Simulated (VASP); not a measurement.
# BaPbO3 (Imma) in VASP: single point with PBEsol

Aim: the single point of BaPbO3 with PBEsol.

All numbers are computed with VASP 6.6.1; they aren't measurements. Logs are shortened: lines on timing, memory, paths and dates and some standing lists are left out, and cuts for length are marked.

**1. The cell of the first run**

Symmetry: Imma, No. 74, orthorhombic system. The conventional cell has a = 6.228 Å, b = 8.823 Å, c = 6.272 Å, α = 90.00°, β = 90.00°, γ = 90.00°. Ba (site symmetry mm2) has 12 O at 2.75 to 3.52 Å within 3.6 Å. Pb (site symmetry 2/m) has 6 O at 2.24 to 2.25 Å within 3.0 Å. O (site symmetry 2) has 2 Pb at 2.24 Å and 2 Ba at 2.82 Å and 8 O at 3.11 to 3.23 Å within 3.3 Å. O (site symmetry mm2) has 2 Pb at 2.25 Å and 1 Ba at 2.75 Å within 3.0 Å.

**2. Single point, PBEsol (17.23 Å³/atom)**

Input file INCAR:

```
SYSTEM = BaPbO3
PREC     = Accurate       ! precision mode
ENCUT    = 520            ! plane-wave cutoff, eV
EDIFF    = 1E-7           ! SCF threshold, eV
ISMEAR   = 0              ! smearing method
SIGMA    = 0.01           ! smearing width, eV
LREAL    = .False.        ! projectors in reciprocal space
LASPH    = .True.         ! aspherical terms in the spheres
NELM     = 100            ! most SCF steps
ALGO     = Normal         ! electronic algorithm
ISIF     = 2              ! what is computed and relaxed
LWAVE    = .False.        ! write WAVECAR
LCHARG   = .False.        ! write CHGCAR
GGA      = PS             ! functional
NBANDS   = 53             ! bands
```

Input file KPOINTS:

```
regular mesh
0
Gamma
  8 8 8
  0 0 0
```

Input file POSCAR:

```
BaPbO3
1.0
   -3.1138136455      4.4114159908      3.1361383783
    3.1138136455     -4.4114159908      3.1361383783
    3.1138136455      4.4114159908     -3.1361383783
Ba Pb O
2 2 6
Direct
    0.2382212677      0.9882212677      0.2500000000
    0.7617787323      0.0117787323      0.7500000000
    0.5000000000      0.5000000000      0.0000000000
    0.0000000000      0.5000000000      0.5000000000
    0.2051205445      0.5000000000      0.2051205445
    0.7948794555      0.0000000000      0.2948794555
    0.7948794555      0.5000000000      0.7948794555
    0.2051205445      0.0000000000      0.7051205445
    0.6766494608      0.4266494608      0.2500000000
    0.3233505392      0.5733505392      0.7500000000
```

Potentials or basis: VASP PAW PBE potentials, release 64 (Ba_sv, Pb_d, O).

Command:

```bash
> cat potpaw_PBE.64/Ba_sv/POTCAR potpaw_PBE.64/Pb_d/POTCAR potpaw_PBE.64/O/POTCAR > POTCAR
> mpirun -np 1 vasp_std > vasp.out
```

OUTCAR:

```text
SYSTEM = BaPbO3
   PREC = Accurate
   ENCUT = 520
   EDIFF = 1E-7
   ISMEAR = 0
   LREAL = .False.
   LASPH = .True.
   NELM = 100
   ISIF = 2
   GGA = PS

 ion  position               nearest neighbor table
   1  0.238  0.988  0.250-   9 2.75   6 2.82   7 2.82   8 2.82   5 2.82  10 3.16  10 3.16   4 3.77
                             3 3.77   3 3.82   4 3.82   4 3.82   3 3.82   4 3.89   3 3.89   2 4.32
   2  0.762  0.012  0.750-  10 2.75   6 2.82   7 2.82   8 2.82   5 2.82   9 3.16   9 3.16   4 3.77
                             3 3.77   4 3.82   4 3.82   3 3.82   3 3.82   3 3.89   4 3.89   1 4.32
   3  0.500  0.500  0.000-   6 2.24   8 2.24   7 2.24   5 2.24  10 2.25   9 2.25   1 3.77   2 3.77
                             1 3.82   2 3.82   1 3.82   2 3.82   1 3.89   2 3.89
   4  0.000  0.500  0.500-   5 2.24   7 2.24   8 2.24   6 2.24  10 2.25   9 2.25   1 3.77   2 3.77
                             2 3.82   2 3.82   1 3.82   1 3.82   2 3.89   1 3.89
   5  0.205  0.500  0.205-   3 2.24   4 2.24   1 2.82   2 2.82
   6  0.795  0.000  0.295-   3 2.24   4 2.24   1 2.82   2 2.82
   7  0.795  0.500  0.795-   3 2.24   4 2.24   1 2.82   2 2.82
   8  0.205  0.000  0.705-   3 2.24   4 2.24   1 2.82   2 2.82
   9  0.677  0.427  0.250-   3 2.25   4 2.25   1 2.75   2 3.16   2 3.16
  10  0.323  0.573  0.750-   3 2.25   4 2.25   2 2.75   1 3.16   1 3.16

  LATTYP: Found a body centered orthorhombic cell.
 ALAT       =     6.2276272910
 B/A-ratio  =     1.0071695790
 C/A-ratio  =     1.4167244713

  Lattice vectors:

 A1 = (   3.1138136455,  -4.4114159908,  -3.1361383783)
 A2 = (  -3.1138136455,  -4.4114159908,   3.1361383783)
 A3 = (  -3.1138136455,   4.4114159908,  -3.1361383783)

Analysis of symmetry for initial positions (statically):
=====================================================================
 Subroutine PRICEL returns:
 Original cell was already a primitive cell.

 Routine SETGRP: Setting up the symmetry group for a
 body centered orthorhombic supercell.

 Subroutine GETGRP returns: Found  8 space group operations
 (whereof  4 operations were pure point group operations)
 out of a pool of  8 trial point group operations.

The static configuration has the point symmetry C_2h.
 The point group associated with its full space group is D_2h.

Analysis of symmetry for dynamics (positions and initial velocities):
=====================================================================
 Subroutine PRICEL returns:
 Original cell was already a primitive cell.

 Routine SETGRP: Setting up the symmetry group for a
 body centered orthorhombic supercell.

 Subroutine GETGRP returns: Found  8 space group operations
 (whereof  4 operations were pure point group operations)
 out of a pool of  8 trial point group operations.

The dynamic configuration has the point symmetry C_2h.
 The point group associated with its full space group is D_2h.

 Subroutine INISYM returns: Found  8 space group operations
 (whereof  4 operations are pure point group operations),
 and found     1 'primitive' translations

----------------------------------------------------------------------------------------

                                     Primitive cell

  volume of cell :     172.3161

  direct lattice vectors                    reciprocal lattice vectors
    -3.113813646  4.411415991  3.136138378     0.000000000  0.113342292  0.159431740
     3.113813646 -4.411415991  3.136138378     0.160574799  0.000000000  0.159431740
     3.113813646  4.411415991 -3.136138378     0.160574799  0.113342292  0.000000000

  length of vectors
     6.244340669  6.244340669  6.244340669     0.195614302  0.226280238  0.196547046

  position of ions in fractional coordinates (direct lattice)
     0.238221268  0.988221268  0.250000000
     0.761778732  0.011778732  0.750000000
     0.500000000  0.500000000  0.000000000
     0.000000000  0.500000000  0.500000000
     0.205120544  0.500000000  0.205120544
     0.794879456  0.000000000  0.294879456
     0.794879456  0.500000000  0.794879456
     0.205120544  0.000000000  0.705120544
     0.676649461  0.426649461  0.250000000
     0.323350539  0.573350539  0.750000000

  ion indices of the primitive-cell ions
   primitive index   ion index
                 1           1
                 2           2
                 3           3
                 4           4
                 5           5
                 6           6
                 7           7
                 8           8
                 9           9
                10          10

----------------------------------------------------------------------------------------

 KPOINTS: regular mesh

Automatic generation of k-mesh.
 Grid dimensions read from file:
 generate k-points for:    8    8    8

 Generating k-lattice:

  Cartesian coordinates                     Fractional coordinates (reciprocal lattice)
     0.000000000  0.014167787  0.019928968     0.125000000 -0.000000000  0.000000000
     0.020071850  0.000000000  0.019928968     0.000000000  0.125000000  0.000000000
     0.020071850  0.014167787  0.000000000     0.000000000 -0.000000000  0.125000000

  Length of vectors
     0.024451788  0.028285030  0.024568381

  Shift w.r.t. Gamma in fractional coordinates (k-lattice)
     0.000000000  0.000000000  0.000000000

 Subroutine IBZKPT returns following result:
 ===========================================

 Found     95 irreducible k-points:

 Following reciprocal coordinates:
            Coordinates               Weight
  0.000000  0.000000  0.000000      1.000000
  0.125000  0.000000  0.000000      4.000000
  0.250000  0.000000  0.000000      4.000000
  0.375000  0.000000  0.000000      4.000000
  0.500000  0.000000  0.000000      2.000000
  0.000000  0.125000  0.000000      4.000000
[... 16 lines left out ...]
  0.125000  0.375000  0.000000      8.000000
  0.250000  0.375000  0.000000      8.000000
 [... further k-points ...]
   k-points           NKPTS =     95   k-points in BZ     NKDIM =     95   number of bands    NBANDS=     53
   number of dos      NEDOS =    301   number of ions     NIONS =     10
   total plane-waves  NPLWV = 110592
   dimension x,y,z NGX =    48 NGY =   48 NGZ =   48
   dimension x,y,z NGXF=    96 NGYF=   96 NGZF=   96
   ions per type =               2   2   6
   NGX,Y,Z   is equivalent  to a cutoff of  12.78, 12.78, 12.78 a.u.
   NGXF,Y,Z  is equivalent  to a cutoff of  25.56, 25.56, 25.56 a.u.
 SYSTEM =  BaPbO3
   PREC   = accura    normal or accurate (medium, high low for compatibility)
   ISTART =      0    job   : 0-new  1-cont  2-samecut
   ICHARG =      2    charge: 1-file 2-atom 10-const
   ISPIN  =      1    spin polarized calculation?
   LNONCOLLINEAR =      F non collinear calculations
   LSORBIT =      F    spin-orbit coupling
   LASPH  =      T    aspherical Exc in radial PAW
   ENCUT  =  520.0 eV  38.22 Ry    6.18 a.u.  11.61 11.61 11.61*2*pi/ulx,y,z
   NELM   =    100;   NELMIN=  2; NELMDL= -5     # of ELM steps
   EDIFF  = 0.1E-06   stopping-criterion for ELM
   LREAL  =      F    real-space projection
   EDIFFG = 0.1E-05   stopping-criterion for IOM
   NSW    =      0    number of steps for IOM
   IBRION =     -1    ionic relax: 0-MD 1-quasi-New 2-CG
   NFREE  =      0    steps in history (QN), initial steepest desc. (CG)
   ISIF   =      2    stress and relaxation
   ISYM   =      2    0-nonsym 1-usesym 2-fastsym
   POTIM  = 0.5000    time-step for ionic-motion
   TEBEG  =    0.0;   TEEND  =   0.0 temperature during run
   PSTRESS=    0.0 pullay stress
   NELECT =      84.0000    total number of electrons
   NUPDOWN=      -1.0000    fix difference up-down
   EMIN   =  10.00;   EMAX   =-10.00  energy-range for DOS
   EFERMI =   0.00;   METHOD = LEGACY
   ISMEAR =     0;   SIGMA  =   0.01  broadening in eV -4-tet -1-fermi 0-gaus
   EFERMI_NEDOS =   21; number of points for ismear=-14 and -15
   IALGO  =     38    algorithm
   IMIX   =      4    mixing-type and parameters
     AMIX     =   0.40;   BMIX     =  1.00
     AMIX_MAG =   1.60;   BMIX_MAG =  1.00
  volume/ion in A,a.u.               =      17.23       116.28
  Fermi-wavevector in a.u.,A,eV,Ry     =   1.288426  2.434771 22.586219  1.660040
  Thomas-Fermi vector in A             =   2.420380
   LORBIT       =      0    0 simple, 1 ext, 2 COOP (PROOUT), +10 PAW based schemes
   GGA     = PS    functional components
   LHFCALC =     F    Hartree Fock is set to
   AEXX    =    0.0000 exact exchange contribution
   IVDW    =     0    specifies the selected vdW correction
   LEPSILON=     F    determine dielectric tensor
   LRPA    =     F    only Hartree local field effects (RPA)
 non-spin polarized calculation
 Gauss-broadening in eV      SIGMA  =   0.01
  energy-cutoff  :      520.00
  volume of cell :      172.32
 maximum number of plane-waves:      4664
 NGX is ok and might be reduce to    48
   NGX = 23   NGY = 23   NGZ = 23

 number of electron      83.9999991 magnetization

 Free energy of the ion-electron system (eV)
  ---------------------------------------------------
  ext. energy  EPLUGINS =         0.00000000
  ---------------------------------------------------
  free energy    TOTEN  =       -60.67539035 eV

  energy without entropy =      -60.67539035  energy(sigma->0) =      -60.67539035

 E-fermi :   2.5589     XC(G=0): -10.3828

 val. band max:        2.4929931403   @ k =   0.0000   0.5000   0.0000
 cond. band min:       2.6341521504   @ k =   0.0000   0.0000   0.0000
 fundamental gap:      0.1411590101
 Fermi energy:         2.5589026736

 k-point     1 :       0.0000    0.0000    0.0000
  band No.  band energies     occupation
      1     -22.5503      2.00000
      2     -22.4726      2.00000
      3     -14.5607      2.00000
      4     -14.5410      2.00000
      5     -14.1912      2.00000
      6     -13.3852      2.00000
[... 45 lines left out ...]
     52       9.9023      0.00000
     53      10.0350      0.00000

 k-point     2 :       0.1250    0.0000    0.0000
  band No.  band energies     occupation
      1     -22.5469      2.00000
      2     -22.4750      2.00000
      3     -14.5369      2.00000
      4     -14.5156      2.00000
      5     -14.1775      2.00000
      6     -13.4936      2.00000
[... 45 lines left out ...]
     52       9.9853      0.00000
     53      10.0525      0.00000

 k-point     3 :       0.2500    0.0000    0.0000
  band No.  band energies     occupation
      1     -22.5378      2.00000
      2     -22.4819      2.00000
      3     -14.4657      2.00000
      4     -14.4409      2.00000
      5     -14.1318      2.00000
      6     -13.7271      2.00000
[... 45 lines left out ...]
     52      10.0914      0.00000
     53      10.1999      0.00000
[... 1065 lines left out ...]
 k-point    23 :       0.1250    0.3750    0.0000
  band No.  band energies     occupation
      1     -22.5178      2.00000
      2     -22.4970      2.00000
      3     -14.4942      2.00000
      4     -14.4588      2.00000
      5     -14.4204      2.00000
      6     -13.5416      2.00000
[... 45 lines left out ...]
     52      10.1842      0.00000
     53      10.3218      0.00000

 k-point    24 :       0.2500    0.3750    0.0000
  band No.  band energies     occupation
      1     -22.5120      2.00000
      2     -22.5027      2.00000
      3     -14.4897      2.00000
      4     -14.4234      2.00000
      5     -14.3404      2.00000
      6     -13.7642      2.00000
[... 45 lines left out ...]
     52      10.1760      0.00000
     53      10.3008      0.00000

 [... further k-points ...]

------------------------ aborting loop because EDIFF is reached ----------------------------------------

  FORCE on cell =-STRESS in cart. coord.  units (eV):
  Direction    XX          YY          ZZ          XY          YZ          ZX
  --------------------------------------------------------------------------------------
  -------------------------------------------------------------------------------------
  Total       -8.3934366     -8.3161415     -8.1700528      0.0000000     -0.0000000      0.0000000
  in kB      -78.0413113    -77.3226293    -75.9643118      0.0000000     -0.0000000      0.0000000
  external PRESSURE =     -77.1094175 kB  Pullay stress =       0.0000000 kB

 VOLUME and BASIS-vectors are now :
 -----------------------------------------------------------------------------
  energy-cutoff  :      520.00
  volume of cell :      172.32
      direct lattice vectors                 reciprocal lattice vectors
    -3.113813646  4.411415991  3.136138378     0.000000000  0.113342292  0.159431740
     3.113813646 -4.411415991  3.136138378     0.160574799  0.000000000  0.159431740
     3.113813646  4.411415991 -3.136138378     0.160574799  0.113342292  0.000000000

 POSITION                                       TOTAL-FORCE (eV/Angst)
 -----------------------------------------------------------------------------------
      3.11381     -2.20571      3.06226        -0.000000      0.000000      0.031255
      0.00000      6.61712      0.07388         0.000000     -0.000000     -0.031255
      0.00000      0.00000      3.13614         0.000000      0.000000      0.000000
      3.11381      0.00000      0.00000         0.000000      0.000000      0.000000
      1.55691     -0.39596      1.56807         0.000000      0.053836      0.000000
     -1.55691      4.80738      1.56807        -0.000000     -0.053836      0.000000
      1.55691      4.80738      1.56807        -0.000000     -0.053836      0.000000
      1.55691      4.01545     -1.56807         0.000000      0.053836      0.000000
     -0.00000      2.20571      2.67606         0.000000     -0.000000      0.055531
      3.11381      2.20571      0.46007        -0.000000     -0.000000     -0.055531
 -----------------------------------------------------------------------------------
    total drift:                               -0.000000     -0.000000      0.000000

  FREE ENERGIE OF THE ION-ELECTRON SYSTEM (eV)
  ---------------------------------------------------
  free  energy   TOTEN  =       -60.6753903502 eV

  energy  without entropy=      -60.6753903502  energy(sigma->0) =      -60.67539035
```

Wall time 19 min (1 thread of Oxide Virtual Turin-like, shared host); peak memory 0.79 GiB.

Results:

| Quantity | Value |
| --- | --- |
| Free energy | -60.6754 eV |
| Pressure | -7.7 GPa |
| Largest force | 0.056 eV/Å |
| Band gap on the k mesh | 0.14 eV (least direct gap 0.25 eV) |

Forces on the atoms (eV/Å):
```
Ba   0.000  0.000  0.031
Ba   0.000  0.000 -0.031
Pb   0.000  0.000  0.000
Pb   0.000  0.000  0.000
O    0.000  0.054  0.000
O    0.000 -0.054  0.000
O    0.000 -0.054  0.000
O    0.000  0.054  0.000
O    0.000  0.000  0.056
O    0.000  0.000 -0.056
```

Stress tensor (GPa, compression positive):
```
-7.80  0.00  0.00
 0.00 -7.73  0.00
 0.00  0.00 -7.60
```

Levels at points of the mesh, in eV from the valence-band top:
```tsv
k point	band 39	band 40	band 41	band 42	band 43	band 44	band 45	band 46
(0.00, 0.00, 0.00)	-0.36	-0.36	-0.31	-0.11	0.14	4.48	4.78	4.84
(0.50, 0.00, 0.00)	-0.43	-0.37	-0.35	-0.21	1.73	1.88	5.95	6.27
(0.00, 0.50, 0.00)	-0.59	-0.57	-0.33	0.00	2.22	3.71	5.70	6.20
(0.50, 0.50, 0.00)	-0.47	-0.47	-0.33	-0.33	1.95	1.95	6.23	6.23
(0.50, 0.50, 0.50)	-0.63	-0.54	-0.23	-0.05	2.11	3.69	6.08	6.42
```

Caveat: the cell stands under tension; the PAW data sets were made with another functional, which shifts forces and pressure a little; spin-orbit coupling is left out, which moves the levels of the heavy elements.
